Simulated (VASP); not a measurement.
# YIn (Pm-3m) in VASP: further runs, part 2 of 2

VASP 6.6.1. Earlier steps stand in the parts before.

## 3. Single point, PBEsol+D3(BJ)

This run uses another cell than the first one, of 24.38 Å³/atom, 0.993 times its volume.

Contents of INCAR:

```
SYSTEM = YIn
PREC = Accurate ; ENCUT = 520
EDIFF = 1E-6 ; ISMEAR = -1
SIGMA = 0.1 ; LREAL = .FALSE.
LASPH = .TRUE. ; NELM = 100
ALGO = Normal ; ISIF = 2
LWAVE = .FALSE. ; LCHARG = .FALSE.
GGA = PS ; IVDW = 12
NBANDS = 19
```

Contents of KPOINTS:

```
regular mesh
0
G
  7 7 7
  0 0 0
```

Contents of POSCAR:

```
YIn
1.0
    3.6534104180      0.0000000000      0.0000000000
    0.0000000000      3.6534104180      0.0000000000
    0.0000000000      0.0000000000      3.6534104180
Y In
1 1
Direct
    0.5000000000      0.5000000000      0.5000000000
    0.0000000000      0.0000000000      0.0000000000
```

Potentials or basis: VASP PAW PBE potentials, release 64 (Y_sv, In_d).

Command:

```bash
$ cat potpaw_PBE.64/Y_sv/POTCAR potpaw_PBE.64/In_d/POTCAR > POTCAR
$ mpirun -np 1 vasp_std > vasp.out
```

OUTCAR:

```text
SYSTEM = YIn
   PREC = Accurate
   ENCUT = 520
   EDIFF = 1E-6
   ISMEAR = -1
   LREAL = .FALSE.
   LASPH = .TRUE.
   NELM = 100
   ISIF = 2
   GGA = PS
   IVDW = 12
 IVDW          = 12

 ion  position               nearest neighbor table
   1  0.500  0.500  0.500-   2 3.16   2 3.16   2 3.16   2 3.16   2 3.16   2 3.16   2 3.16   2 3.16

   2  0.000  0.000  0.000-   1 3.16   1 3.16   1 3.16   1 3.16   1 3.16   1 3.16   1 3.16   1 3.16

  LATTYP: Found a simple cubic cell.
 ALAT       =     3.6534104180

  Lattice vectors:

 A1 = (   3.6534104180,   0.0000000000,   0.0000000000)
 A2 = (   0.0000000000,   3.6534104180,   0.0000000000)
 A3 = (   0.0000000000,   0.0000000000,   3.6534104180)

Analysis of symmetry for initial positions (statically):
=====================================================================
 Subroutine PRICEL returns:
 Original cell was already a primitive cell.

 Routine SETGRP: Setting up the symmetry group for a
 simple cubic supercell.

 Subroutine GETGRP returns: Found 48 space group operations
 (whereof 48 operations were pure point group operations)
 out of a pool of 48 trial point group operations.

The static configuration has the point symmetry O_h .

Analysis of symmetry for dynamics (positions and initial velocities):
=====================================================================
 Subroutine PRICEL returns:
 Original cell was already a primitive cell.

 Routine SETGRP: Setting up the symmetry group for a
 simple cubic supercell.

 Subroutine GETGRP returns: Found 48 space group operations
 (whereof 48 operations were pure point group operations)
 out of a pool of 48 trial point group operations.

The dynamic configuration has the point symmetry O_h .

 Subroutine INISYM returns: Found 48 space group operations
 (whereof 48 operations are pure point group operations),
 and found     1 'primitive' translations

----------------------------------------------------------------------------------------

                                     Primitive cell

  volume of cell :      48.7636

  direct lattice vectors                    reciprocal lattice vectors
     3.653410418  0.000000000  0.000000000     0.273716852  0.000000000  0.000000000
     0.000000000  3.653410418  0.000000000     0.000000000  0.273716852  0.000000000
     0.000000000  0.000000000  3.653410418     0.000000000  0.000000000  0.273716852

  length of vectors
     3.653410418  3.653410418  3.653410418     0.273716852  0.273716852  0.273716852

  position of ions in fractional coordinates (direct lattice)
     0.500000000  0.500000000  0.500000000
     0.000000000  0.000000000  0.000000000

  ion indices of the primitive-cell ions
   primitive index   ion index
                 1           1
                 2           2

----------------------------------------------------------------------------------------

 KPOINTS: regular mesh

Automatic generation of k-mesh.
 Grid dimensions read from file:
 generate k-points for:    7    7    7

 Generating k-lattice:

  Cartesian coordinates                     Fractional coordinates (reciprocal lattice)
     0.039102407  0.000000000  0.000000000     0.142857143  0.000000000  0.000000000
     0.000000000  0.039102407  0.000000000     0.000000000  0.142857143  0.000000000
     0.000000000  0.000000000  0.039102407     0.000000000  0.000000000  0.142857143

  Length of vectors
     0.039102407  0.039102407  0.039102407

  Shift w.r.t. Gamma in fractional coordinates (k-lattice)
     0.000000000  0.000000000  0.000000000

 Subroutine IBZKPT returns following result:
 ===========================================

 Found     20 irreducible k-points:

 Following reciprocal coordinates:
            Coordinates               Weight
  0.000000  0.000000  0.000000      1.000000
  0.142857  0.000000  0.000000      6.000000
  0.285714  0.000000  0.000000      6.000000
  0.428571  0.000000  0.000000      6.000000
  0.142857  0.142857  0.000000     12.000000
  0.285714  0.142857  0.000000     24.000000
[... 12 lines left out ...]
  0.428571  0.428571  0.285714     24.000000
  0.428571  0.428571  0.428571      8.000000
   k-points           NKPTS =     20   k-points in BZ     NKDIM =     20   number of bands    NBANDS=     19
   number of dos      NEDOS =    301   number of ions     NIONS =      2
   total plane-waves  NPLWV =  21952
   dimension x,y,z NGX =    28 NGY =   28 NGZ =   28
   dimension x,y,z NGXF=    56 NGYF=   56 NGZF=   56
   ions per type =               1   1
   NGX,Y,Z   is equivalent  to a cutoff of  12.74, 12.74, 12.74 a.u.
   NGXF,Y,Z  is equivalent  to a cutoff of  25.48, 25.48, 25.48 a.u.
 SYSTEM =  YIn
   PREC   = accura    normal or accurate (medium, high low for compatibility)
   ISTART =      0    job   : 0-new  1-cont  2-samecut
   ICHARG =      2    charge: 1-file 2-atom 10-const
   ISPIN  =      1    spin polarized calculation?
   LNONCOLLINEAR =      F non collinear calculations
   LSORBIT =      F    spin-orbit coupling
   LASPH  =      T    aspherical Exc in radial PAW
   ENCUT  =  520.0 eV  38.22 Ry    6.18 a.u.   6.79  6.79  6.79*2*pi/ulx,y,z
   NELM   =    100;   NELMIN=  2; NELMDL= -5     # of ELM steps
   EDIFF  = 0.1E-05   stopping-criterion for ELM
   LREAL  =      F    real-space projection
   EDIFFG = 0.1E-04   stopping-criterion for IOM
   NSW    =      0    number of steps for IOM
   IBRION =     -1    ionic relax: 0-MD 1-quasi-New 2-CG
   NFREE  =      0    steps in history (QN), initial steepest desc. (CG)
   ISIF   =      2    stress and relaxation
   ISYM   =      2    0-nonsym 1-usesym 2-fastsym
   POTIM  = 0.5000    time-step for ionic-motion
   TEBEG  =    0.0;   TEEND  =   0.0 temperature during run
   PSTRESS=    0.0 pullay stress
   NELECT =      24.0000    total number of electrons
   NUPDOWN=      -1.0000    fix difference up-down
   EMIN   =  10.00;   EMAX   =-10.00  energy-range for DOS
   EFERMI =   0.00;   METHOD = LEGACY
   ISMEAR =    -1;   SIGMA  =   0.10  broadening in eV -4-tet -1-fermi 0-gaus
   EFERMI_NEDOS =   21; number of points for ismear=-14 and -15
   IALGO  =     38    algorithm
   IMIX   =      4    mixing-type and parameters
     AMIX     =   0.40;   BMIX     =  1.00
     AMIX_MAG =   1.60;   BMIX_MAG =  1.00
  volume/ion in A,a.u.               =      24.38       164.54
  Fermi-wavevector in a.u.,A,eV,Ry     =   1.292548  2.442562 22.730997  1.670681
  Thomas-Fermi vector in A             =   2.424249
   LORBIT       =      0    0 simple, 1 ext, 2 COOP (PROOUT), +10 PAW based schemes
   GGA     = PS    functional components
   LHFCALC =     F    Hartree Fock is set to
   AEXX    =    0.0000 exact exchange contribution
   IVDW    =    12    specifies the selected vdW correction
   LEPSILON=     F    determine dielectric tensor
   LRPA    =     F    only Hartree local field effects (RPA)
 non-spin polarized calculation
  energy-cutoff  :      520.00
  volume of cell :       48.76
 maximum number of plane-waves:      1357
 NGX is ok and might be reduce to    28
   NGX = 13   NGY = 13   NGZ = 13

 number of electron      24.0000000 magnetization

 Free energy of the ion-electron system (eV)
  ---------------------------------------------------
  ext. energy  EPLUGINS =         0.00000000
  ---------------------------------------------------
  free energy    TOTEN  =       -10.91525171 eV

  energy without entropy =      -10.88345586  energy(sigma->0) =      -10.89935379

 E-fermi :   6.5926     XC(G=0): -10.7767

 val. band max:        6.5845675411   @ k =   0.2857   0.2857   0.2857
 cond. band min:       6.6858976580   @ k =   0.4286   0.4286   0.0000
 fundamental gap:      0.1013301169
 Fermi energy:         6.5925967381

 k-point     1 :       0.0000    0.0000    0.0000
  band No.  band energies     occupation
      1     -36.0436      2.00000
      2     -15.9897      2.00000
      3     -15.9897      2.00000
      4     -15.9897      2.00000
      5      -7.9009      2.00000
      6      -7.9009      2.00000
[... 11 lines left out ...]
     18      10.3598      0.00000
     19      14.1493      0.00000
[... 397 lines left out ...]
 k-point    20 :       0.4286    0.4286    0.4286
  band No.  band energies     occupation
      1     -35.9908      2.00000
      2     -16.2038      2.00000
      3     -16.2038      2.00000
      4     -16.2034      2.00000
      5      -7.8455      2.00000
      6      -7.8325      2.00000
[... 11 lines left out ...]
     18      12.5518      0.00000
     19      14.7236      0.00000

------------------------ aborting loop because EDIFF is reached ----------------------------------------

 Edisp (eV)   -0.89529

 E8    (eV) :    -0.6610

  FORCE on cell =-STRESS in cart. coord.  units (eV):
  Direction    XX          YY          ZZ          XY          YZ          ZX
  --------------------------------------------------------------------------------------
  -------------------------------------------------------------------------------------
  Total      -0.02166    -0.02166    -0.02166    -0.00000    -0.00000     0.00000
  in kB      -0.71169    -0.71169    -0.71169    -0.00000    -0.00000     0.00000
  external pressure =       -0.71 kB  Pullay stress =        0.00 kB

 VOLUME and BASIS-vectors are now :
 -----------------------------------------------------------------------------
  energy-cutoff  :      520.00
  volume of cell :       48.76
      direct lattice vectors                 reciprocal lattice vectors
     3.653410418  0.000000000  0.000000000     0.273716852  0.000000000  0.000000000
     0.000000000  3.653410418  0.000000000     0.000000000  0.273716852  0.000000000
     0.000000000  0.000000000  3.653410418     0.000000000  0.000000000  0.273716852

 POSITION                                       TOTAL-FORCE (eV/Angst)
 -----------------------------------------------------------------------------------
      1.82671      1.82671      1.82671         0.000000      0.000000      0.000000
      0.00000      0.00000      0.00000         0.000000      0.000000      0.000000
 -----------------------------------------------------------------------------------
    total drift:                                0.000000      0.000000      0.000000

  FREE ENERGIE OF THE ION-ELECTRON SYSTEM (eV)
  ---------------------------------------------------
  free  energy   TOTEN  =       -11.8105449969 eV

  energy  without entropy=      -11.7787491457  energy(sigma->0) =      -11.79464707
```

OSZICAR:

```text
N       E                     dE             d eps       ncg     rms          rms(c)
DAV:   1     0.167475161709E+03    0.16748E+03   -0.11683E+04   779   0.150E+03
DAV:   2     0.127030893404E+01   -0.16620E+03   -0.16222E+03   791   0.365E+02
DAV:   3    -0.108961191538E+02   -0.12166E+02   -0.12043E+02  1262   0.893E+01
DAV:   4    -0.113742278758E+02   -0.47811E+00   -0.47315E+00  1078   0.122E+01
DAV:   5    -0.113866518180E+02   -0.12424E-01   -0.12370E-01  1044   0.188E+00    0.282E+01
DAV:   6    -0.109918788214E+02    0.39477E+00   -0.48222E-01   880   0.617E+00    0.179E+01
DAV:   7    -0.109331437577E+02    0.58735E-01   -0.63147E-01  1129   0.646E+00    0.282E+00
DAV:   8    -0.109172553813E+02    0.15888E-01   -0.15119E-01   814   0.301E+00    0.118E+00
DAV:   9    -0.109152059894E+02    0.20494E-02   -0.12769E-02   864   0.751E-01    0.130E-01
DAV:  10    -0.109152532962E+02   -0.47307E-04   -0.48311E-04   903   0.175E-01    0.182E-01
DAV:  11    -0.109152566070E+02   -0.33108E-05   -0.13708E-04  1074   0.745E-02    0.102E-01
DAV:  12    -0.109152514177E+02    0.51893E-05   -0.16341E-05   842   0.303E-02    0.131E-02
DAV:  13    -0.109152517110E+02   -0.29331E-06   -0.13763E-06   679   0.729E-03
   1 F= -.11810545E+02 E0= -.11794647E+02  d E =-.317959E-01
```

stdout:

```text
POSCAR found type information on POSCAR Y In
 POSCAR found :  2 types and       2 ions
 scaLAPACK will be used
 -----------------------------------------------------------------------------
|                                                                             |
|                                                                             |
|     You enforced a specific xc type in the INCAR file but a different       |
|     I HOPE YOU KNOW WHAT YOU ARE DOING!                                     |
|                                                                             |
 -----------------------------------------------------------------------------

 LDA part: xc-table for (Slater+PW92), standard interpolation
 POSCAR, INCAR and KPOINTS ok, starting setup
 FFT: planning ... GRIDC
 FFT: planning ... GRID_SOFT
 FFT: planning ... GRID
 WAVECAR not read
 entering main loop
```

Wall time 33 s (1 thread of AMD EPYC 7R13, shared host); peak memory 0.16 GiB.

Results:

- Free energy: -11.8105 eV
- Pressure: -0.1 GPa
- Band gap on the k mesh: none (metal or under the smearing width)
- Dispersion energy per atom: -0.448 eV

Levels at points of the mesh, in eV from the Fermi level:
```
           k point  band 10  band 11  band 12  band 13  band 14  band 15
(0.00, 0.00, 0.00)    -8.45    -0.43    -0.43     3.21     3.21     3.21
```

Caveat: the PAW data sets were made with another functional, which shifts forces and pressure a little; pairwise dispersion overbinds metals, which lowers pressure and volume.
